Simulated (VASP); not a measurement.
# FeSe2 (Pnnm) in VASP: notebook, part 2 of 2

VASP 6.6.1. Earlier steps stand in the parts before.

## 3. Single point, LDA

INCAR

```
  ALGO = Normal
  EDIFF = 1E-7
  ENCUT = 520
  ISIF = 2
  ISMEAR = 0
  LASPH = True
  LCHARG = True
  LELF = True
  LREAL = False
  LUSENCCL = False
  LVHAR = True
  LWAVE = False
  NBANDS = 29
  NELM = 80
  PREC = Accurate
  SIGMA = 0.01
```

KPOINTS

```
k-points
0
Gamma
  2 2 3
```

POSCAR

```
FeSe2
1.0
    4.8002000000      0.0000000000      0.0000000000
    0.0000000000      5.7823000000      0.0000000000
    0.0000000000      0.0000000000      3.5834000000
Fe Se
2 4
Direct
    0.0000000000      0.0000000000      0.0000000000
    0.5000000000      0.5000000000      0.5000000000
    0.2127000000      0.3701000000      0.0000000000
    0.7873000000      0.6299000000      0.0000000000
    0.7127000000      0.1299000000      0.5000000000
    0.2873000000      0.8701000000      0.5000000000
```

Potentials or basis: VASP PAW LDA potentials, release 64 (Fe, Se).

Started as:

```console
$ cat potpaw_LDA.64/Fe/POTCAR potpaw_LDA.64/Se/POTCAR > POTCAR
$ mpirun -np 1 vasp_std > vasp.out
```

OUTCAR:

```text
EDIFF = 1E-7
   ENCUT = 520
   ISIF = 2
   ISMEAR = 0
   LASPH = True
   LREAL = False
   NELM = 80
   PREC = Accurate

 ion  position               nearest neighbor table
   1  0.000  0.000  0.000-   3 2.37   4 2.37   5 2.38   6 2.38   5 2.38   6 2.38
   2  0.500  0.500  0.500-   5 2.37   6 2.37   3 2.38   4 2.38   3 2.38   4 2.38
   3  0.213  0.370  0.000-   1 2.37   2 2.38   2 2.38   4 2.54
   4  0.787  0.630  0.000-   1 2.37   2 2.38   2 2.38   3 2.54
   5  0.713  0.130  0.500-   2 2.37   1 2.38   1 2.38   6 2.54
   6  0.287  0.870  0.500-   2 2.37   1 2.38   1 2.38   5 2.54

  LATTYP: Found a simple orthorhombic cell.
 ALAT       =     3.5834000000
 B/A-ratio  =     1.3395657755
 C/A-ratio  =     1.6136350952

  Lattice vectors:

 A1 = (   0.0000000000,   0.0000000000,   3.5834000000)
 A2 = (   4.8002000000,   0.0000000000,   0.0000000000)
 A3 = (   0.0000000000,   5.7823000000,   0.0000000000)

Analysis of symmetry for initial positions (statically):
=====================================================================
 Subroutine PRICEL returns:
 Original cell was already a primitive cell.

 Routine SETGRP: Setting up the symmetry group for a
 simple orthorhombic supercell.

 Subroutine GETGRP returns: Found  8 space group operations
 (whereof  4 operations were pure point group operations)
 out of a pool of  8 trial point group operations.

The static configuration has the point symmetry C_2h.
 The point group associated with its full space group is D_2h.

Analysis of symmetry for dynamics (positions and initial velocities):
=====================================================================
 Subroutine PRICEL returns:
 Original cell was already a primitive cell.

 Routine SETGRP: Setting up the symmetry group for a
 simple orthorhombic supercell.

 Subroutine GETGRP returns: Found  8 space group operations
 (whereof  4 operations were pure point group operations)
 out of a pool of  8 trial point group operations.

The dynamic configuration has the point symmetry C_2h.
 The point group associated with its full space group is D_2h.

 Subroutine INISYM returns: Found  8 space group operations
 (whereof  4 operations are pure point group operations),
 and found     1 'primitive' translations

----------------------------------------------------------------------------------------

                                     Primitive cell

  volume of cell :      99.4616

  direct lattice vectors                    reciprocal lattice vectors
     4.800200000  0.000000000  0.000000000     0.208324653  0.000000000  0.000000000
     0.000000000  5.782300000  0.000000000     0.000000000  0.172941563  0.000000000
     0.000000000  0.000000000  3.583400000     0.000000000  0.000000000  0.279064576

  length of vectors
     4.800200000  5.782300000  3.583400000     0.208324653  0.172941563  0.279064576

  position of ions in fractional coordinates (direct lattice)
     0.000000000  0.000000000  0.000000000
     0.500000000  0.500000000  0.500000000
     0.212700000  0.370100000  0.000000000
     0.787300000  0.629900000  0.000000000
     0.712700000  0.129900000  0.500000000
     0.287300000  0.870100000  0.500000000

  ion indices of the primitive-cell ions
[... 35 lines left out ...]
            Coordinates               Weight
  0.000000  0.000000  0.000000      1.000000
  0.500000  0.000000  0.000000      1.000000
  0.000000  0.500000  0.000000      1.000000
  0.500000  0.500000  0.000000      1.000000
  0.000000  0.000000  0.333333      2.000000
  0.500000  0.000000  0.333333      2.000000
  0.000000  0.500000  0.333333      2.000000
  0.500000  0.500000  0.333333      2.000000
   k-points           NKPTS =      8   k-points in BZ     NKDIM =      8   number of bands    NBANDS=     29
   number of dos      NEDOS =    301   number of ions     NIONS =      6
   total plane-waves  NPLWV =  48384
   dimension x,y,z NGX =    36 NGY =   48 NGZ =   28
   dimension x,y,z NGXF=    72 NGYF=   96 NGZF=   56
   ions per type =               2   4
   NGX,Y,Z   is equivalent  to a cutoff of  12.47, 13.80, 12.99 a.u.
   NGXF,Y,Z  is equivalent  to a cutoff of  24.94, 27.60, 25.98 a.u.
 SYSTEM =  unknown system
   PREC   = accura    normal or accurate (medium, high low for compatibility)
   ISTART =      0    job   : 0-new  1-cont  2-samecut
   ICHARG =      2    charge: 1-file 2-atom 10-const
   ISPIN  =      1    spin polarized calculation?
   LNONCOLLINEAR =      F non collinear calculations
   LSORBIT =      F    spin-orbit coupling
   LASPH  =      T    aspherical Exc in radial PAW
   ENCUT  =  520.0 eV  38.22 Ry    6.18 a.u.   8.93 10.75  6.66*2*pi/ulx,y,z
   NELM   =     80;   NELMIN=  2; NELMDL= -5     # of ELM steps
   EDIFF  = 0.1E-06   stopping-criterion for ELM
   LREAL  =      F    real-space projection
   EDIFFG = 0.1E-05   stopping-criterion for IOM
   NSW    =      0    number of steps for IOM
   IBRION =     -1    ionic relax: 0-MD 1-quasi-New 2-CG
   NFREE  =      0    steps in history (QN), initial steepest desc. (CG)
   ISIF   =      2    stress and relaxation
   ISYM   =      2    0-nonsym 1-usesym 2-fastsym
   POTIM  = 0.5000    time-step for ionic-motion
   TEBEG  =    0.0;   TEEND  =   0.0 temperature during run
   PSTRESS=    0.0 pullay stress
   NELECT =      40.0000    total number of electrons
   NUPDOWN=      -1.0000    fix difference up-down
   EMIN   =  10.00;   EMAX   =-10.00  energy-range for DOS
   EFERMI =   0.00;   METHOD = LEGACY
   ISMEAR =     0;   SIGMA  =   0.01  broadening in eV -4-tet -1-fermi 0-gaus
   EFERMI_NEDOS =   21; number of points for ismear=-14 and -15
   IALGO  =     38    algorithm
   IMIX   =      4    mixing-type and parameters
     AMIX     =   0.40;   BMIX     =  1.00
     AMIX_MAG =   1.60;   BMIX_MAG =  1.00
  volume/ion in A,a.u.               =      16.58       111.87
  Fermi-wavevector in a.u.,A,eV,Ry     =   1.208397  2.283540 19.867554  1.460224
  Thomas-Fermi vector in A             =   2.344006
   LORBIT       =      0    0 simple, 1 ext, 2 COOP (PROOUT), +10 PAW based schemes
   GGA     = CA    functional components
   LHFCALC =     F    Hartree Fock is set to
   AEXX    =    0.0000 exact exchange contribution
   IVDW    =     0    specifies the selected vdW correction
   LEPSILON=     F    determine dielectric tensor
   LRPA    =     F    only Hartree local field effects (RPA)
 non-spin polarized calculation
 Gauss-broadening in eV      SIGMA  =   0.01
  energy-cutoff  :      520.00
  volume of cell :       99.46
 maximum number of plane-waves:      2708
 NGX is ok and might be reduce to    36
   NGX = 17   NGY = 21   NGZ = 13

 number of electron      39.9999997 magnetization

 Free energy of the ion-electron system (eV)
  ---------------------------------------------------
  ext. energy  EPLUGINS =         0.00000000
  ---------------------------------------------------
  free energy    TOTEN  =       -38.06797763 eV

  energy without entropy =      -38.06797763  energy(sigma->0) =      -38.06797763

 E-fermi :   6.0307     XC(G=0): -11.4097

 val. band max:        5.9602053262   @ k =   0.5000   0.0000   0.0000
 cond. band min:       6.5679160406   @ k =   0.0000   0.5000   0.3333
 fundamental gap:      0.6077107144
 Fermi energy:         6.0306943731

 k-point     1 :       0.0000    0.0000    0.0000
  band No.  band energies     occupation
      1     -10.0308      2.00000
      2      -7.8495      2.00000
      3      -6.7241      2.00000
      4      -6.1807      2.00000
      5      -0.9444      2.00000
      6       0.3126      2.00000
[... 245 lines left out ...]
     28      12.5808      0.00000
     29      12.8936      0.00000

------------------------ aborting loop because EDIFF is reached ----------------------------------------

  FORCE on cell =-STRESS in cart. coord.  units (eV):
  Direction    XX          YY          ZZ          XY          YZ          ZX
  --------------------------------------------------------------------------------------
  -------------------------------------------------------------------------------------
  Total       -4.9932878     -5.4817406     -4.6821794      0.0000000      0.0000000      0.0000000
  in kB      -80.4344209    -88.3026672    -75.4229288      0.0000000      0.0000000      0.0000000
  external PRESSURE =     -81.3866723 kB  Pullay stress =       0.0000000 kB

 VOLUME and BASIS-vectors are now :
 -----------------------------------------------------------------------------
  energy-cutoff  :      520.00
  volume of cell :       99.46
      direct lattice vectors                 reciprocal lattice vectors
     4.800200000  0.000000000  0.000000000     0.208324653  0.000000000  0.000000000
     0.000000000  5.782300000  0.000000000     0.000000000  0.172941563  0.000000000
     0.000000000  0.000000000  3.583400000     0.000000000  0.000000000  0.279064576

 POSITION                                       TOTAL-FORCE (eV/Angst)
 -----------------------------------------------------------------------------------
      0.00000      0.00000      0.00000        -0.000000      0.000000      0.000000
      2.40010      2.89115      1.79170        -0.000000      0.000000      0.000000
      1.02100      2.14003      0.00000         0.368259     -0.242898     -0.000000
      3.77920      3.64227      0.00000        -0.368259      0.242898      0.000000
      3.42110      0.75112      1.79170         0.368259      0.242898      0.000000
      1.37910      5.03118      1.79170        -0.368259     -0.242898      0.000000
 -----------------------------------------------------------------------------------
    total drift:                                0.000000      0.000000      0.000000

  FREE ENERGIE OF THE ION-ELECTRON SYSTEM (eV)
  ---------------------------------------------------
  free  energy   TOTEN  =       -38.0679776328 eV

  energy  without entropy=      -38.0679776328  energy(sigma->0) =      -38.06797763
```

Wall time 12 s (1 × NVIDIA H100 80GB with 1 thread of AMD EPYC 7R13 (Zen 3), shared host); peak memory 1.2 GiB.

Results:

| Item | Value |
| --- | --- |
| Free energy | -38.0680 eV |
| Pressure | -8.1 GPa |
| Largest force | 0.441 eV/Å |
| Band gap on the k mesh | 0.61 eV (least direct gap 0.70 eV) |

Forces on the atoms (eV/Å):
```
Fe   0.000  0.000  0.000
Fe   0.000  0.000  0.000
Se   0.368 -0.243  0.000
Se  -0.368  0.243  0.000
Se   0.368  0.243  0.000
Se  -0.368 -0.243  0.000
```

Stress tensor (GPa, compression positive):
```
-8.04  0.00  0.00
 0.00 -8.83  0.00
 0.00  0.00 -7.54
```

Levels at points of the mesh, in eV from the valence-band top:
```csv
k point,band 17,band 18,band 19,band 20,band 21,band 22,band 23,band 24
"(0.00, 0.00, 0.00)",-0.70,-0.65,-0.64,-0.36,0.92,1.33,2.71,2.84
"(0.50, 0.00, 0.00)",-0.59,-0.59,0.00,0.00,1.52,1.52,1.90,1.90
"(0.00, 0.50, 0.00)",-0.68,-0.68,-0.20,-0.20,0.84,0.84,2.26,2.26
"(0.50, 0.50, 0.00)",-0.93,-0.93,-0.74,-0.74,0.89,0.89,1.97,1.97
```

Caveat: the k points lie up to 0.65 Å⁻¹ apart. Spin polarisation is off, so any magnetic state and its effect on volume and gap are missing.
